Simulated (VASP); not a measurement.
## Shielding tensors and field gradients of Si

What are the shielding tensors of Si? The cell has space group Fd-3m, a computed entry that need not be the common form of this compound. The start is a computed cell from the Materials Project.

Calculated with VASP 6.6.1; PBE; plane waves and PAW (Si), in the first sound run; inputs show where later runs differ.

## 1. The structure

The structure is cubic, space group Fd-3m (No. 227). The conventional cell has a = 5.444 Å, b = 5.444 Å, c = 5.444 Å, α = 90.00°, β = 90.00°, γ = 90.00°. Nearest to Si lie 4 Si at 2.36 Å.

Coordinates:

```
Si
1.0
     0.00000    2.72185    2.72185
     2.72185    0.00000    2.72185
     2.72185    2.72185    0.00000
Si
2
Direct
  0.50000 0.50000 0.50000
  0.75000 0.75000 0.75000
```

## 2. Ground state

A ground-state run shows first whether the cell has a gap, which the response steps need; its size sets how fine their mesh has to be.

Contents of INCAR:

```
SYSTEM = Si
PREC = Accurate
ENCUT = 400
EDIFF = 1E-07
NELM = 100
ISMEAR = 0
SIGMA = 0.01
LREAL = .FALSE.
ALGO = Normal
GGA = PE
NBANDS = 10
LORBIT = 11
LWAVE = .FALSE.
LCHARG = .FALSE.
KPAR = 2
```

Contents of POSCAR:

```
Si
1.0
    0.0000000000      2.7218511865      2.7218511865
    2.7218511865      0.0000000000      2.7218511865
    2.7218511865      2.7218511865      0.0000000000
Si
2
Direct
    0.5000000000      0.5000000000      0.5000000000
    0.7500000000      0.7500000000      0.7500000000
```

Contents of KPOINTS:

```
Automatic mesh
0
Gamma
7 7 7
0 0 0
```

The projector-augmented-wave data sets are Si (PBE family, release 64).

Started as:

```console
mpirun -np 2 vasp_std
```

Output:

```text
[banner, memory and clock lines left out]
running    2 mpi-ranks, on    1 nodes
 distrk:  each k-point on    1 cores,    2 groups
 distr:  one band on    1 cores,    1 groups

 POSCAR found type information on POSCAR Si
 POSCAR found :  1 types and       2 ions
 LDA part: xc-table for (Slater+PW92), standard interpolation
 POSCAR, INCAR and KPOINTS ok, starting setup
 FFT: planning ... GRIDC
 FFT: planning ... GRID_SOFT
 FFT: planning ... GRID
 WAVECAR not read
 entering main loop
       N       E                     dE             d eps       ncg     rms          rms(c)
DAV:   1     0.444995731279E+01    0.44500E+01   -0.28709E+03   400   0.520E+02
DAV:   2    -0.105428479951E+02   -0.14993E+02   -0.14303E+02   572   0.769E+01
DAV:   3    -0.110124506389E+02   -0.46960E+00   -0.46853E+00   494   0.120E+01
DAV:   4    -0.110157350075E+02   -0.32844E-02   -0.32839E-02   498   0.128E+00
DAV:   5    -0.110157639714E+02   -0.28964E-04   -0.28963E-04   492   0.106E-01    0.484E+00
DAV:   6    -0.108929908853E+02    0.12277E+00   -0.73073E-02   448   0.119E+00    0.295E+00
DAV:   7    -0.108366918009E+02    0.56299E-01   -0.14045E-01   470   0.176E+00    0.181E-01
DAV:   8    -0.108379044529E+02   -0.12127E-02   -0.50273E-03   454   0.415E-01    0.799E-02
DAV:   9    -0.108381088102E+02   -0.20436E-03   -0.19966E-04   526   0.912E-02    0.586E-02
DAV:  10    -0.108381337020E+02   -0.24892E-04   -0.23963E-05   470   0.299E-02    0.623E-03
DAV:  11    -0.108381340623E+02   -0.36023E-06   -0.14807E-06   518   0.687E-03    0.292E-03
DAV:  12    -0.108381342966E+02   -0.23438E-06   -0.46809E-07   432   0.449E-03    0.123E-03
DAV:  13    -0.108381343172E+02   -0.20526E-07   -0.28395E-09   248   0.392E-04
   1 F= -.10838134E+02 E0= -.10838134E+02  d E =-.639665E-49
```

Elapsed: 2.4 s, on 2 MPI ranks of Intel Xeon 6975P-C (Granite Rapids), shared host; peak memory 0.26 GiB; 3.7 s of CPU time.

Lines that name or quote the potential files are left out of all logs, and their timing lines are given in words.

OUTCAR, selected parts (step 2):

```text
ion  position               nearest neighbor table
   1  0.500  0.500  0.500-   2 2.36   2 2.36   2 2.36   2 2.36
   2  0.750  0.750  0.750-   1 2.36   1 2.36   1 2.36   1 2.36

  LATTYP: Found a face centered cubic cell.
 ALAT       =     5.4437023730

 Subroutine GETGRP returns: Found 48 space group operations
 (whereof 24 operations were pure point group operations)

The static configuration has the point symmetry T_d .
 The point group associated with its full space group is O_h .

 Found     20 irreducible k-points:

   k-points           NKPTS =     20   k-points in BZ     NKDIM =     20   number of bands    NBANDS=     10

   dimension x,y,z NGX =    28 NGY =   28 NGZ =   28
   dimension x,y,z NGXF=    56 NGYF=   56 NGZF=   56

   ENCUT  =  400.0 eV  29.40 Ry    5.42 a.u.   6.28  6.28  6.28*2*pi/ulx,y,z

   NELECT =       8.0000    total number of electrons

 k-points in reciprocal lattice and weights: Automatic mesh
   0.00000000  0.00000000  0.00000000       0.003
   0.14285714  0.00000000  0.00000000       0.023
   0.28571429  0.00000000  0.00000000       0.023
   0.42857143  0.00000000  0.00000000       0.023
   0.14285714  0.14285714  0.00000000       0.017
   0.28571429  0.14285714  0.00000000       0.070
   0.42857143  0.14285714  0.00000000       0.070
  -0.42857143  0.14285714  0.00000000       0.070
  -0.28571429  0.14285714  0.00000000       0.070
[...]
-0.42857143  0.42857143  0.14285714       0.070
  -0.28571429  0.42857143  0.14285714       0.070

 average (electrostatic) potential at core
       1 -83.3230       2 -83.3230

 E-fermi :   5.8589

 k-point     1 :       0.0000    0.0000    0.0000
  band No.  band energies     occupation
      1      -6.1518      2.00000
      2       5.7572      2.00000
      3       5.7572      2.00000
      4       5.7572      2.00000
      5       8.3187      0.00000
      6       8.3187      0.00000
      7       8.3187      0.00000
      8       9.0484      0.00000
      9      13.4740      0.00000
    ...

 k-point     2 :       0.1429    0.0000    0.0000
  band No.  band energies     occupation
      1      -5.8873      2.00000
      2       3.8306      2.00000
      3       5.4028      2.00000
      4       5.4028      2.00000
      5       8.1783      0.00000
      6       8.8367      0.00000
      7       8.8367      0.00000
      8      10.7258      0.00000
      9      12.9186      0.00000
    ...

 k-point     3 :       0.2857    0.0000    0.0000
  band No.  band energies     occupation
      1      -5.1253      2.00000
      2       1.2228      2.00000
      3       4.8900      2.00000
      4       4.8900      2.00000
      5       7.6395      0.00000
      6       9.2892      0.00000
      7       9.2892      0.00000
      8      13.1711      0.00000
      9      13.2076      0.00000
    ...

  Total        0.3199918      0.3199918      0.3199918      0.0000000     -0.0000000      0.0000000
  in kB       12.7123649     12.7123649     12.7123649      0.0000000     -0.0000000      0.0000000
  external PRESSURE =      12.7123649 kB  Pullay stress =       0.0000000 kB

  energy-cutoff  :      400.00
  volume of cell :       40.33
      direct lattice vectors                 reciprocal lattice vectors
     0.000000000  2.721851186  2.721851186    -0.183698507  0.183698507  0.183698507
     2.721851186  0.000000000  2.721851186     0.183698507 -0.183698507  0.183698507
     2.721851186  2.721851186  0.000000000     0.183698507  0.183698507 -0.183698507

 POSITION                                       TOTAL-FORCE (eV/Angst)
 -----------------------------------------------------------------------------------
      2.72185      2.72185      2.72185        -0.000000     -0.000000     -0.000000
      4.08278      4.08278      4.08278         0.000000      0.000000      0.000000
 -----------------------------------------------------------------------------------
    total drift:                               -0.000000      0.000000     -0.000000

  FREE ENERGIE OF THE ION-ELECTRON SYSTEM (eV)
  ---------------------------------------------------
  free  energy   TOTEN  =       -10.8381343172 eV

  energy  without entropy=      -10.8381343172  energy(sigma->0) =      -10.83813432

 total charge
# of ion       s       p       d       tot
------------------------------------------
    1        0.750   0.939   0.000   1.689
    2        0.750   0.939   0.000   1.689
--------------------------------------------------
tot          1.500   1.878   0.000   3.377

[... 3 further parts left out ...]
```

The gap is read on the k-mesh alone, so it is an upper bound where the band edges lie off the mesh.

Numbers from this step:

```yaml
free_energy_toten: -10.84 eV
fermi_energy: 5.859 eV
pressure: 1.271 GPa
gap_on_the_k_mesh: 0.5858 eV
least_direct_gap_on_the_k_mesh: 2.561 eV
```

The cell has a gap of 0.586 eV on this mesh.

(Continued in part 2 of 4.)

[Lines on the potential files, build, host, timing and source positions are cut from VASP's logs without a mark.]

[Logs are printed without paths, hosts, clocks, repeated set-up lines and the standing remarks that a program may print on its own settings, such as how far it seeks lower states.]

[Hosts, paths, dates, database ids (printed as entryN), source tags and the programs' standing remarks are cut or masked in the printed files.]
